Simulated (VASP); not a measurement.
# TiPd (Pmma) in VASP: single point with PBEsol

Aim: the single point of TiPd with PBEsol.

All numbers are computed with VASP 6.6.1; they aren't measurements. Logs are shortened: lines on timing, memory, paths and dates and some standing lists are left out, and cuts for length are marked.

## 1. The cell of the first run

Symmetry: Pmma, No. 51, orthorhombic system. Conventional cell: a = 4.532 Å, b = 2.751 Å, c = 4.842 Å, α = 90.00°, β = 90.00°, γ = 90.00°. Within 3.7 Å of Ti (site symmetry mm2) lie 8 Pd at 2.71 to 2.85 Å and 6 Ti at 2.75 to 3.68 Å. Pd (site symmetry mm2) has 8 Ti at 2.71 to 2.85 Å and 4 Pd at 2.75 to 2.90 Å within 3.6 Å.

## 2. Single point, PBEsol

INCAR

```
SYSTEM = TiPd
ALGO = Fast
EDIFF = 1E-7
ENCUT = 520
GGA = PS
ISIF = 2
ISMEAR = 1
LASPH = .True.
LCHARG = .False.
LREAL = .False.
LWAVE = .False.
NBANDS = 30
NELM = 80
PREC = Accurate
SIGMA = 0.1
```

KPOINTS

```
k-points
0
Gamma
  10 18 10
  0 0 0
```

POSCAR

```
TiPd
1.0
    4.5321229525      0.0000000000      0.0000000000
    0.0000000000      2.7505318508      0.0000000000
    0.0000000000      0.0000000000      4.8418983600
Ti Pd
2 2
Direct
    0.2500000000      0.0000000000      0.7011240380
    0.7500000000      0.0000000000      0.2988759620
    0.2500000000      0.5000000000      0.1863327638
    0.7500000000      0.5000000000      0.8136672362
```

Potentials or basis: VASP PAW PBE potentials, release 64 (Ti_sv, Pd).

Command:

```sh
cat potpaw_PBE.64/Ti_sv/POTCAR potpaw_PBE.64/Pd/POTCAR > POTCAR
mpirun -np 1 vasp_std > vasp.out
```

OUTCAR:

```text
SYSTEM = TiPd
   EDIFF = 1E-7
   ENCUT = 520
   GGA = PS
   ISIF = 2
   ISMEAR = 1
   LASPH = .True.
   LREAL = .False.
   NELM = 80
   PREC = Accurate

 ion  position               nearest neighbor table
   1  0.250  0.000  0.701-   4 2.71   4 2.71   4 2.71   4 2.71   3 2.72   3 2.72   3 2.85   3 2.85

   2  0.750  0.000  0.299-   3 2.71   3 2.71   3 2.71   3 2.71   4 2.72   4 2.72   4 2.85   4 2.85

   3  0.250  0.500  0.186-   2 2.71   2 2.71   2 2.71   2 2.71   1 2.72   1 2.72   1 2.85   1 2.85
                             4 2.90   4 2.90
   4  0.750  0.500  0.814-   1 2.71   1 2.71   1 2.71   1 2.71   2 2.72   2 2.72   2 2.85   2 2.85
                             3 2.90   3 2.90

  LATTYP: Found a simple orthorhombic cell.
 ALAT       =     2.7505318508
 B/A-ratio  =     1.6477260393
 C/A-ratio  =     1.7603498606

  Lattice vectors:

 A1 = (   0.0000000000,  -2.7505318508,   0.0000000000)
 A2 = (   4.5321229525,   0.0000000000,   0.0000000000)
 A3 = (   0.0000000000,   0.0000000000,   4.8418983600)

Analysis of symmetry for initial positions (statically):
=====================================================================
 Subroutine PRICEL returns:
 Original cell was already a primitive cell.

 Routine SETGRP: Setting up the symmetry group for a
 simple orthorhombic supercell.

 Subroutine GETGRP returns: Found  8 space group operations
 (whereof  4 operations were pure point group operations)
 out of a pool of  8 trial point group operations.

The static configuration has the point symmetry C_2h.
 The point group associated with its full space group is D_2h.

Analysis of symmetry for dynamics (positions and initial velocities):
=====================================================================
 Subroutine PRICEL returns:
 Original cell was already a primitive cell.

 Routine SETGRP: Setting up the symmetry group for a
 simple orthorhombic supercell.

 Subroutine GETGRP returns: Found  8 space group operations
 (whereof  4 operations were pure point group operations)
 out of a pool of  8 trial point group operations.

The dynamic configuration has the point symmetry C_2h.
 The point group associated with its full space group is D_2h.

 Subroutine INISYM returns: Found  8 space group operations
 (whereof  4 operations are pure point group operations),
 and found     1 'primitive' translations

----------------------------------------------------------------------------------------

                                     Primitive cell

  volume of cell :      60.3579

  direct lattice vectors                    reciprocal lattice vectors
     4.532122952  0.000000000  0.000000000     0.220647147  0.000000000  0.000000000
     0.000000000  2.750531851  0.000000000     0.000000000  0.363566050  0.000000000
     0.000000000  0.000000000  4.841898360     0.000000000  0.000000000  0.206530564

  length of vectors
     4.532122952  2.750531851  4.841898360     0.220647147  0.363566050  0.206530564

  position of ions in fractional coordinates (direct lattice)
     0.250000000  0.000000000  0.701124038
     0.750000000  0.000000000  0.298875962
     0.250000000  0.500000000  0.186332764
     0.750000000  0.500000000  0.813667236

  ion indices of the primitive-cell ions
   primitive index   ion index
                 1           1
                 2           2
                 3           3
                 4           4

----------------------------------------------------------------------------------------

 KPOINTS: k-points

Automatic generation of k-mesh.
 Grid dimensions read from file:
 generate k-points for:   10   18   10

 Generating k-lattice:

  Cartesian coordinates                     Fractional coordinates (reciprocal lattice)
     0.022064715  0.000000000  0.000000000     0.100000000  0.000000000  0.000000000
     0.000000000  0.020198114  0.000000000     0.000000000  0.055555556  0.000000000
     0.000000000  0.000000000  0.020653056     0.000000000  0.000000000  0.100000000

  Length of vectors
     0.022064715  0.020198114  0.020653056

  Shift w.r.t. Gamma in fractional coordinates (k-lattice)
     0.000000000  0.000000000  0.000000000

 Subroutine IBZKPT returns following result:
 ===========================================

 Found    360 irreducible k-points:

 Following reciprocal coordinates:
            Coordinates               Weight
  0.000000  0.000000  0.000000      1.000000
  0.100000  0.000000  0.000000      2.000000
  0.200000  0.000000  0.000000      2.000000
  0.300000  0.000000  0.000000      2.000000
  0.400000  0.000000  0.000000      2.000000
  0.500000  0.000000  0.000000      1.000000
[... 16 lines left out ...]
  0.400000  0.166667  0.000000      4.000000
  0.500000  0.166667  0.000000      2.000000
 [... further k-points ...]
   k-points           NKPTS =    360   k-points in BZ     NKDIM =    360   number of bands    NBANDS=     30
   number of dos      NEDOS =    301   number of ions     NIONS =      4
   total plane-waves  NPLWV =  25920
   dimension x,y,z NGX =    36 NGY =   20 NGZ =   36
   dimension x,y,z NGXF=    72 NGYF=   40 NGZF=   72
   ions per type =               2   2
   NGX,Y,Z   is equivalent  to a cutoff of  13.21, 12.09, 12.36 a.u.
   NGXF,Y,Z  is equivalent  to a cutoff of  26.41, 24.18, 24.72 a.u.
 SYSTEM =  TiPd
   PREC   = accura    normal or accurate (medium, high low for compatibility)
   ISTART =      0    job   : 0-new  1-cont  2-samecut
   ICHARG =      2    charge: 1-file 2-atom 10-const
   ISPIN  =      1    spin polarized calculation?
   LNONCOLLINEAR =      F non collinear calculations
   LSORBIT =      F    spin-orbit coupling
   LASPH  =      T    aspherical Exc in radial PAW
   ENCUT  =  520.0 eV  38.22 Ry    6.18 a.u.   8.43  5.11  9.00*2*pi/ulx,y,z
   NELM   =     80;   NELMIN=  2; NELMDL= -5     # of ELM steps
   EDIFF  = 0.1E-06   stopping-criterion for ELM
   LREAL  =      F    real-space projection
   EDIFFG = 0.1E-05   stopping-criterion for IOM
   NSW    =      0    number of steps for IOM
   IBRION =     -1    ionic relax: 0-MD 1-quasi-New 2-CG
   NFREE  =      0    steps in history (QN), initial steepest desc. (CG)
   ISIF   =      2    stress and relaxation
   ISYM   =      2    0-nonsym 1-usesym 2-fastsym
   POTIM  = 0.5000    time-step for ionic-motion
   TEBEG  =    0.0;   TEEND  =   0.0 temperature during run
   PSTRESS=    0.0 pullay stress
   NELECT =      44.0000    total number of electrons
   NUPDOWN=      -1.0000    fix difference up-down
   EMIN   =  10.00;   EMAX   =-10.00  energy-range for DOS
   EFERMI =   0.00;   METHOD = LEGACY
   ISMEAR =     1;   SIGMA  =   0.10  broadening in eV -4-tet -1-fermi 0-gaus
   EFERMI_NEDOS =   21; number of points for ismear=-14 and -15
   IALGO  =     68    algorithm
   IMIX   =      4    mixing-type and parameters
     AMIX     =   0.40;   BMIX     =  1.00
     AMIX_MAG =   1.60;   BMIX_MAG =  1.00
  volume/ion in A,a.u.               =      15.09       101.83
  Fermi-wavevector in a.u.,A,eV,Ry     =   1.473379  2.784282 29.536136  2.170845
  Thomas-Fermi vector in A             =   2.588279
   LORBIT       =      0    0 simple, 1 ext, 2 COOP (PROOUT), +10 PAW based schemes
   GGA     = PS    functional components
   LHFCALC =     F    Hartree Fock is set to
   AEXX    =    0.0000 exact exchange contribution
   IVDW    =     0    specifies the selected vdW correction
   LEPSILON=     F    determine dielectric tensor
   LRPA    =     F    only Hartree local field effects (RPA)
 non-spin polarized calculation
 RMM-DIIS sequential band-by-band and
 Methfessel and Paxton  Order N= 1 SIGMA  =   0.10
  energy-cutoff  :      520.00
  volume of cell :       60.36
 maximum number of plane-waves:      1652
 NGX is ok and might be reduce to    36
   NGX = 17   NGY = 11   NGZ = 19

 number of electron      44.0000012 magnetization

 Free energy of the ion-electron system (eV)
  ---------------------------------------------------
  ext. energy  EPLUGINS =         0.00000000
  ---------------------------------------------------
  free energy    TOTEN  =       -30.87617219 eV

  energy without entropy =      -30.87637682  energy(sigma->0) =      -30.87624040

 E-fermi :  10.1530     XC(G=0): -12.7933

 val. band max:       10.1514297478   @ k =   0.4000   0.2778   0.1000
 cond. band min:      10.1554667247   @ k =   0.0000   0.2778   0.5000
 fundamental gap:      0.0040369769
 Fermi energy:        10.1529595043

 k-point     1 :       0.0000    0.0000    0.0000
  band No.  band energies     occupation
      1     -46.7596      2.00000
      2     -46.7268      2.00000
      3     -23.2366      2.00000
      4     -23.2124      2.00000
      5     -23.0893      2.00000
      6     -23.0758      2.00000
[... 22 lines left out ...]
     29      12.8998      0.00000
     30      13.0352      0.00000

 k-point     2 :       0.1000    0.0000    0.0000
  band No.  band energies     occupation
      1     -46.7587      2.00000
      2     -46.7276      2.00000
      3     -23.2370      2.00000
      4     -23.2124      2.00000
      5     -23.0889      2.00000
      6     -23.0777      2.00000
[... 22 lines left out ...]
     29      12.9224      0.00000
     30      12.9747      0.00000

 k-point     3 :       0.2000    0.0000    0.0000
  band No.  band energies     occupation
      1     -46.7562      2.00000
      2     -46.7297      2.00000
      3     -23.2374      2.00000
      4     -23.2130      2.00000
      5     -23.0882      2.00000
      6     -23.0822      2.00000
[... 22 lines left out ...]
     29      12.7015      0.00000
     30      12.7806      0.00000

 k-point     4 :       0.3000    0.0000    0.0000
  band No.  band energies     occupation
      1     -46.7523      2.00000
      2     -46.7331      2.00000
      3     -23.2363      2.00000
      4     -23.2154      2.00000
      5     -23.0880      2.00000
      6     -23.0870      2.00000
[... 616 lines left out ...]
     29      12.5004      0.00000
     30      12.9420      0.00000

 k-point    23 :       0.4000    0.1667    0.0000
  band No.  band energies     occupation
      1     -46.7286      2.00000
      2     -46.7187      2.00000
      3     -23.2144      2.00000
      4     -23.2036      2.00000
      5     -23.0733      2.00000
      6     -23.0726      2.00000
[... 22 lines left out ...]
     29      12.3372      0.00000
     30      12.5476      0.00000

 k-point    24 :       0.5000    0.1667    0.0000
  band No.  band energies     occupation
      1     -46.7236      2.00000
      2     -46.7236      2.00000
      3     -23.2091      2.00000
      4     -23.2091      2.00000
      5     -23.0734      2.00000
      6     -23.0734      2.00000
[... 22 lines left out ...]
     29      12.2690      0.00000
     30      12.2690      0.00000

 [... further k-points ...]
[... 5 lines left out ...]
  --------------------------------------------------------------------------------------
  -------------------------------------------------------------------------------------
  Total       -0.0733979     -0.0638298     -0.0446461      0.0000000      0.0000000      0.0000000
  in kB       -1.9483200     -1.6943376     -1.1851130      0.0000000      0.0000000      0.0000000
  external PRESSURE =      -1.6092569 kB  Pullay stress =       0.0000000 kB

 VOLUME and BASIS-vectors are now :
 -----------------------------------------------------------------------------
  energy-cutoff  :      520.00
  volume of cell :       60.36
      direct lattice vectors                 reciprocal lattice vectors
     4.532122952  0.000000000  0.000000000     0.220647147  0.000000000  0.000000000
     0.000000000  2.750531851  0.000000000     0.000000000  0.363566050  0.000000000
     0.000000000  0.000000000  4.841898360     0.000000000  0.000000000  0.206530564

 POSITION                                       TOTAL-FORCE (eV/Angst)
 -----------------------------------------------------------------------------------
      1.13303      0.00000      3.39477         0.000000      0.000000     -0.002135
      3.39909      0.00000      1.44713         0.000000      0.000000      0.002135
      1.13303      1.37527      0.90220        -0.000000     -0.000000      0.001016
      3.39909      1.37527      3.93969         0.000000      0.000000     -0.001016
 -----------------------------------------------------------------------------------
    total drift:                                0.000000     -0.000000     -0.000000

  FREE ENERGIE OF THE ION-ELECTRON SYSTEM (eV)
  ---------------------------------------------------
  free  energy   TOTEN  =       -30.8761721948 eV

  energy  without entropy=      -30.8763768163  energy(sigma->0) =      -30.87624040
```

It took 31 min on 1 thread of Intel Xeon Platinum 8375C at 2.90GHz (Ice Lake), shared host; peak memory 0.61 GiB.

What came out:

```
Free energy            : -30.8762 eV
Pressure               : -0.2 GPa
Band gap on the k mesh : zero (bands 22 and 23 overlap by 1.68 eV)
```

Forces in eV/Å, atoms in the order of the input:
```
Ti   0.000  0.000 -0.002
Ti   0.000  0.000  0.002
Pd   0.000  0.000  0.001
Pd   0.000  0.000 -0.001
```

Levels at points of the mesh, in eV from the Fermi level:
| k point | band 18 | band 19 | band 20 | band 21 | band 22 | band 23 | band 24 | band 25 | band 26 | band 27 |
| --- | --- | --- | --- | --- | --- | --- | --- | --- | --- | --- |
| (0.00, 0.00, 0.00) | -2.41 | -2.40 | -1.86 | -0.72 | -0.27 | -0.08 | 0.30 | 0.48 | 1.94 | 2.56 |
| (0.50, 0.00, 0.00) | -2.85 | -2.29 | -2.29 | -0.70 | -0.70 | 0.46 | 0.46 | 0.82 | 0.82 | 2.13 |
| (0.00, 0.50, 0.00) | -2.64 | -1.58 | -1.41 | -1.28 | -0.73 | -0.01 | 0.32 | 0.84 | 1.53 | 1.94 |
| (0.50, 0.50, 0.00) | -3.29 | -0.67 | -0.67 | -0.60 | -0.60 | 0.40 | 0.40 | 0.80 | 0.80 | 2.78 |
| (0.00, 0.00, 0.50) | -2.53 | -2.52 | -2.30 | -1.02 | -0.46 | -0.33 | 0.06 | 0.16 | 0.93 | 2.00 |
| (0.50, 0.00, 0.50) | -2.72 | -2.18 | -2.18 | -1.54 | -1.54 | -0.75 | -0.75 | 0.89 | 0.89 | 1.78 |
| (0.00, 0.50, 0.50) | -2.70 | -1.04 | -0.41 | -0.21 | 0.37 | 0.38 | 0.41 | 0.63 | 2.37 | 2.58 |
| (0.50, 0.50, 0.50) | -2.08 | 0.05 | 0.05 | 0.92 | 0.92 | 1.12 | 1.12 | 1.35 | 1.35 | 2.49 |

Caveat: the PAW data sets were made with another functional, which shifts forces and pressure a little.
